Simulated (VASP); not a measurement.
# In2P2N in VASP: notebook

In2P2N is run at these levels: PBE; tasks: single point.

All numbers are computed with VASP 6.6.1; they aren't measurements. Logs are shortened: lines on timing, memory, paths and dates and some standing lists are left out, and cuts for length are marked.

**1. The cell of the first run**

The cell holds a slab with vacuum, 5 atoms: a = 3.918 Å, b = 3.918 Å, c = 19.790 Å, α = 90.00°, β = 90.00°, γ = 90.00°.

**2. Single point, PBE, collinear spin, ferromagnetic start**

INCAR reads:

```
ALGO = Normal
DIPOL = 0.5 0.5 0.307
EDIFF = 1E-6
ENCUT = 520
GGA = PE
GGA_COMPAT = False
IDIPOL = 3
ISIF = 2
ISMEAR = 0
ISPIN = 2
LASPH = True
LCHARG = False
LDIPOL = True
LORBIT = 11
LREAL = False
LWAVE = False
MAGMOM = 0 0 0 0 3
NBANDS = 32
NELM = 200
NELMDL = -8
PREC = Accurate
SIGMA = 0.1
```

KPOINTS reads:

```
k-points
0
Gamma
  7 7 1
```

POSCAR reads:

```
In2P2N
1.0
    3.9176518804      0.0000000000      0.0000000000
    0.0000000000      3.9176518804      0.0000000000
    0.0000000000      0.0000000000     19.7898755491
In P N
2 2 1
Direct
    0.5000000000      0.5000000000      0.2021235551
    0.0000000000      0.0000000000      0.3348781446
    0.0000000000      0.0000000000      0.2021235551
    0.5000000000      0.5000000000      0.3430984461
    0.5000000000      0.5000000000      0.4507292392
```

Potentials or basis: VASP PAW PBE potentials, release 64 (In_d, P, N).

The run is started by

```sh
cat potpaw_PBE.64/In_d/POTCAR potpaw_PBE.64/P/POTCAR potpaw_PBE.64/N/POTCAR > POTCAR
mpirun -np 1 vasp_std > vasp.out
```

OUTCAR:

```text
EDIFF = 1E-6
   ENCUT = 520
   GGA = PE
   ISIF = 2
   ISMEAR = 0
   ISPIN = 2
   LASPH = True
   LORBIT = 11
   LREAL = False
   NELM = 200
   NELMDL = -8
   PREC = Accurate

 ion  position               nearest neighbor table
   1  0.500  0.500  0.202-   3 2.77   3 2.77   3 2.77   3 2.77   4 2.79   2 3.82   2 3.82   2 3.82
                             2 3.82
   2  0.000  0.000  0.335-   3 2.63   4 2.77   4 2.77   4 2.77   4 2.77   1 3.82   1 3.82   1 3.82
                             1 3.82
   3  0.000  0.000  0.202-   2 2.63   1 2.77   1 2.77   1 2.77   1 2.77
   4  0.500  0.500  0.343-   5 2.13   2 2.77   2 2.77   2 2.77   2 2.77   1 2.79
   5  0.500  0.500  0.451-   4 2.13

  LATTYP: Found a simple tetragonal cell.
 ALAT       =     3.9176518804
 C/A-ratio  =     5.0514635178

  Lattice vectors:

 A1 = (   3.9176518804,   0.0000000000,   0.0000000000)
 A2 = (   0.0000000000,   3.9176518804,   0.0000000000)
 A3 = (   0.0000000000,   0.0000000000,  19.7898755491)

Analysis of symmetry for initial positions (statically):
=====================================================================
 Subroutine PRICEL returns:
 Original cell was already a primitive cell.

 Routine SETGRP: Setting up the symmetry group for a
 simple tetragonal supercell.

 Subroutine GETGRP returns: Found  8 space group operations
 (whereof  8 operations were pure point group operations)
 out of a pool of 16 trial point group operations.

The static configuration has the point symmetry C_4v.

Analysis of symmetry for dynamics (positions and initial velocities):
=====================================================================
 Subroutine PRICEL returns:
 Original cell was already a primitive cell.

 Routine SETGRP: Setting up the symmetry group for a
 simple tetragonal supercell.

 Subroutine GETGRP returns: Found  8 space group operations
 (whereof  8 operations were pure point group operations)
 out of a pool of 16 trial point group operations.

The dynamic configuration has the point symmetry C_4v.

Analysis of structural, dynamic, and magnetic symmetry:
=====================================================================
 Subroutine PRICEL returns:
 Original cell was already a primitive cell.

 Routine SETGRP: Setting up the symmetry group for a
 simple tetragonal supercell.

 Subroutine GETGRP returns: Found  8 space group operations
 (whereof  8 operations were pure point group operations)
 out of a pool of 16 trial point group operations.

The overall configuration has the point symmetry C_4v.

 Subroutine INISYM returns: Found  8 space group operations
 (whereof  8 operations are pure point group operations),
 and found     1 'primitive' translations

----------------------------------------------------------------------------------------

                                     Primitive cell

  volume of cell :     303.7349

  direct lattice vectors                    reciprocal lattice vectors
     3.917651880  0.000000000  0.000000000     0.255254941  0.000000000  0.000000000
     0.000000000  3.917651880  0.000000000     0.000000000  0.255254941  0.000000000
     0.000000000  0.000000000 19.789875549     0.000000000  0.000000000  0.050530889

  length of vectors
     3.917651880  3.917651880 19.789875549     0.255254941  0.255254941  0.050530889

  position of ions in fractional coordinates (direct lattice)
     0.500000000  0.500000000  0.202123555
     0.000000000  0.000000000  0.334878145
     0.000000000  0.000000000  0.202123555
     0.500000000  0.500000000  0.343098446
     0.500000000  0.500000000  0.450729239

  ion indices of the primitive-cell ions
   primitive index   ion index
                 1           1
                 2           2
                 3           3
                 4           4
                 5           5

----------------------------------------------------------------------------------------

[... 32 lines left out ...]
  0.428571  0.142857  0.000000      8.000000
  0.285714  0.285714  0.000000      4.000000
  0.428571  0.285714  0.000000      8.000000
  0.428571  0.428571  0.000000      4.000000
   k-points           NKPTS =     10   k-points in BZ     NKDIM =     10   number of bands    NBANDS=     32
   number of dos      NEDOS =    301   number of ions     NIONS =      5
   total plane-waves  NPLWV = 135000
   dimension x,y,z NGX =    30 NGY =   30 NGZ =  150
   dimension x,y,z NGXF=    60 NGYF=   60 NGZF=  300
   ions per type =               2   2   1
   NGX,Y,Z   is equivalent  to a cutoff of  12.73, 12.73, 12.60 a.u.
   NGXF,Y,Z  is equivalent  to a cutoff of  25.46, 25.46, 25.20 a.u.
 SYSTEM =  unknown system
   PREC   = accura    normal or accurate (medium, high low for compatibility)
   ISTART =      0    job   : 0-new  1-cont  2-samecut
   ICHARG =      2    charge: 1-file 2-atom 10-const
   ISPIN  =      2    spin polarized calculation?
   LNONCOLLINEAR =      F non collinear calculations
   LSORBIT =      F    spin-orbit coupling
   LASPH  =      T    aspherical Exc in radial PAW
   ENCUT  =  520.0 eV  38.22 Ry    6.18 a.u.   7.28  7.28 36.80*2*pi/ulx,y,z
   NELM   =    200;   NELMIN=  2; NELMDL= -8     # of ELM steps
   EDIFF  = 0.1E-05   stopping-criterion for ELM
   LREAL  =      F    real-space projection
   EDIFFG = 0.1E-04   stopping-criterion for IOM
   NSW    =      0    number of steps for IOM
   IBRION =     -1    ionic relax: 0-MD 1-quasi-New 2-CG
   NFREE  =      0    steps in history (QN), initial steepest desc. (CG)
   ISIF   =      2    stress and relaxation
   ISYM   =      2    0-nonsym 1-usesym 2-fastsym
   POTIM  = 0.5000    time-step for ionic-motion
   TEBEG  =    0.0;   TEEND  =   0.0 temperature during run
   PSTRESS=    0.0 pullay stress
   NELECT =      41.0000    total number of electrons
   NUPDOWN=      -1.0000    fix difference up-down
   EMIN   =  10.00;   EMAX   =-10.00  energy-range for DOS
   EFERMI =   0.00;   METHOD = LEGACY
   ISMEAR =     0;   SIGMA  =   0.10  broadening in eV -4-tet -1-fermi 0-gaus
   EFERMI_NEDOS =   21; number of points for ismear=-14 and -15
   IALGO  =     38    algorithm
   IMIX   =      4    mixing-type and parameters
     AMIX     =   0.40;   BMIX     =  1.00
     AMIX_MAG =   1.60;   BMIX_MAG =  1.00
  volume/ion in A,a.u.               =      60.75       409.94
  Fermi-wavevector in a.u.,A,eV,Ry     =   0.839791  1.586975  9.595493  0.705249
  Thomas-Fermi vector in A             =   1.954067
   LORBIT       =     11    0 simple, 1 ext, 2 COOP (PROOUT), +10 PAW based schemes
   GGA     = PE    functional components
   LHFCALC =     F    Hartree Fock is set to
   AEXX    =    0.0000 exact exchange contribution
   IVDW    =     0    specifies the selected vdW correction
   LEPSILON=     F    determine dielectric tensor
   LRPA    =     F    only Hartree local field effects (RPA)
 spin polarized calculation
 Gauss-broadening in eV      SIGMA  =   0.10
  energy-cutoff  :      520.00
  volume of cell :      303.73
 maximum number of plane-waves:      8225
 NGX is ok and might be reduce to    30
   NGX = 15   NGY = 15   NGZ = 73

 number of electron      40.9999993 magnetization       2.0231976

 dipolmoment           0.000000      0.000000      0.167839 electrons x Angstroem

 Free energy of the ion-electron system (eV)
  ---------------------------------------------------
  ext. energy  EPLUGINS =         0.00000000
  ---------------------------------------------------
  free energy    TOTEN  =       -19.61092633 eV

  energy without entropy =      -19.60034643  energy(sigma->0) =      -19.60563638

 E-fermi :  -1.3375     XC(G=0):  -4.0294

 val. band max:       -1.3800833943   @ k =   0.4286   0.2857   0.0000
 cond. band min:      -1.2914942068   @ k =   0.4286   0.0000   0.0000
 fundamental gap:      0.0885891875
 Fermi energy:        -1.3375185705

 spin component 1

 k-point     1 :       0.0000    0.0000    0.0000
  band No.  band energies     occupation
      1     -16.1769      1.00000
      2     -15.9584      1.00000
      3     -15.8769      1.00000
      4     -15.8769      1.00000
      5     -15.8586      1.00000
      6     -15.8243      1.00000
[... 339 lines left out ...]
     31       6.5335      0.00000
     32       7.1278      0.00000
 Fermi energy:        -1.3375185705

 spin component 2

 k-point     1 :       0.0000    0.0000    0.0000
  band No.  band energies     occupation
      1     -16.1419      1.00000
      2     -15.8977      1.00000
      3     -15.8745      1.00000
      4     -15.8745      1.00000
      5     -15.8489      1.00000
      6     -15.8149      1.00000
[... 339 lines left out ...]
     31       6.6637      0.00000
     32       7.2454      0.00000

------------------------ aborting loop because EDIFF is reached ----------------------------------------

 vacuum level on the upper side and lower side of the slab       (xc-potential included)         0.964        -0.962

  FORCE on cell =-STRESS in cart. coord.  units (eV):
  Direction    XX          YY          ZZ          XY          YZ          ZX
  --------------------------------------------------------------------------------------
  -------------------------------------------------------------------------------------
  Total       -1.0905980     -1.0905980     -3.7093219      0.0000000      0.0000000      0.0000000
  in kB       -5.7528168     -5.7528168    -19.5663743      0.0000000      0.0000000      0.0000000
  external PRESSURE =     -10.3573360 kB  Pullay stress =       0.0000000 kB

 VOLUME and BASIS-vectors are now :
 -----------------------------------------------------------------------------
  energy-cutoff  :      520.00
  volume of cell :      303.73
      direct lattice vectors                 reciprocal lattice vectors
     3.917651880  0.000000000  0.000000000     0.255254941  0.000000000  0.000000000
     0.000000000  3.917651880  0.000000000     0.000000000  0.255254941  0.000000000
     0.000000000  0.000000000 19.789875549     0.000000000  0.000000000  0.050530889

 POSITION                                       TOTAL-FORCE (eV/Angst)
 -----------------------------------------------------------------------------------
      1.95883      1.95883      4.00000         0.000000     -0.000000     -0.341506
      0.00000      0.00000      6.62720        -0.000000      0.000000      0.069796
      0.00000      0.00000      4.00000         0.000000      0.000000     -0.558602
      1.95883      1.95883      6.78988         0.000000      0.000000      3.730033
      1.95883      1.95883      8.91988         0.000000      0.000000     -2.899721
 -----------------------------------------------------------------------------------
    total drift:                                0.000000      0.000000      0.000970

  FREE ENERGIE OF THE ION-ELECTRON SYSTEM (eV)
  ---------------------------------------------------
  free  energy   TOTEN  =       -19.6109263257 eV

  energy  without entropy=      -19.6003464329  energy(sigma->0) =      -19.60563638

 vacuum level on the upper side and lower side of the slab         4.751         2.773

 total charge

# of ion       s       p       d       tot
------------------------------------------
    1        0.925   0.502   9.881  11.309
    2        0.887   0.568   9.887  11.342
    3        1.074   1.387   0.000   2.460
    4        1.072   1.337   0.000   2.408
    5        1.358   1.959   0.000   3.317
--------------------------------------------------
tot          5.316   5.753  19.768  30.837

 magnetization (x)

# of ion       s       p       d       tot
------------------------------------------
    1        0.004  -0.000  -0.002   0.002
    2        0.027   0.024   0.003   0.055
    3        0.002   0.017   0.000   0.019
    4       -0.000  -0.024   0.000  -0.024
    5        0.026   1.239   0.000   1.266
--------------------------------------------------
tot          0.059   1.256   0.002   1.317
```

It took 7.6 min on 1 thread of Oxide Virtual Turin-like, shared host; peak memory 0.49 GiB.

What came out:

```
Free energy                                           : -19.6109 eV
Largest force                                         : 3.730 eV/Å
Net moment                                            : 2.02 μB per cell
Site moments                                          : In +0.00, +0.06; P +0.02, -0.02; N +1.27 μB
Valence electrons inside the program's atomic spheres : In 11.31, 11.34; P 2.46, 2.41; N 3.32
```

Forces on the atoms (eV/Å):
```
In   0.000  0.000 -0.342
In   0.000  0.000  0.070
P    0.000  0.000 -0.559
P    0.000  0.000  3.730
N    0.000  0.000 -2.900
```

Caveat: spin-orbit coupling is left out, which moves the levels of the heavy elements.

**3. Single point, PBE, collinear spin, ferromagnetic start**

INCAR reads:

```
SYSTEM = In2P2N
ALGO = Normal ; DIPOL = 0.5 0.5 0.316
EDIFF = 1E-6 ; ENCUT = 520
GGA = PE ; GGA_COMPAT = .False.
IDIPOL = 3 ; ISIF = 2
ISMEAR = 0 ; ISPIN = 2
LASPH = .True. ; LCHARG = .False.
LDIPOL = .True. ; LORBIT = 11
LREAL = .False. ; LWAVE = .False.
MAGMOM = 0 0 0 0 3 ; NBANDS = 32
NELM = 200 ; NELMDL = -8
PREC = Accurate ; SIGMA = 0.1
```

KPOINTS reads:

```
k-points
0
Gamma
  7 7 1
  0 0 0
```

POSCAR: that of step 2 with these lines changed.

```diff
@@ -12,2 +12,2 @@
     0.5000000000      0.5000000000      0.3430984461
-    0.5000000000      0.5000000000      0.4507292392
+    0.5000000000      0.5000000000      0.4962070390
```

Potentials or basis: VASP PAW PBE potentials, release 64 (In_d, P, N).

The run is started by

```sh
cat potpaw_PBE.64/In_d/POTCAR potpaw_PBE.64/P/POTCAR potpaw_PBE.64/N/POTCAR > POTCAR
mpirun -np 1 vasp_std > vasp.out
```

Wall time 9.1 min (1 thread of Oxide Virtual Turin-like, shared host); peak memory 0.5 GiB.

Results (log left out):

* Free energy: -18.3232 eV
* Largest force: 0.562 eV/Å
* Net moment: 2.54 μB per cell
* Site moments: In -0.01, +0.01; P -0.05, -0.09; N +1.86 μB
* Valence electrons inside the program's atomic spheres: In 11.30, 11.32; P 2.45, 2.43; N 3.28

Forces on the atoms (eV/Å):
```
In   0.000  0.000  0.400
In   0.000  0.000  0.117
P    0.000  0.000 -0.562
P    0.000  0.000  0.356
N    0.000  0.000 -0.311
```

Levels at points of the mesh, in eV from the Fermi level:
Spin up:
| k point | band 19 | band 20 | band 21 | band 22 | band 23 | band 24 |
| --- | --- | --- | --- | --- | --- | --- |
| (0.00, 0.00, 0.00) | -1.73 | -1.73 | -0.59 | -0.59 | -0.24 | 1.21 |
Spin down:
```tsv
k point	band 17	band 18	band 19	band 20	band 21	band 22
(0.00, 0.00, 0.00)	-1.81	-0.67	-0.67	-0.30	0.38	1.86
```

Caveat: spin-orbit coupling is left out, which moves the levels of the heavy elements.
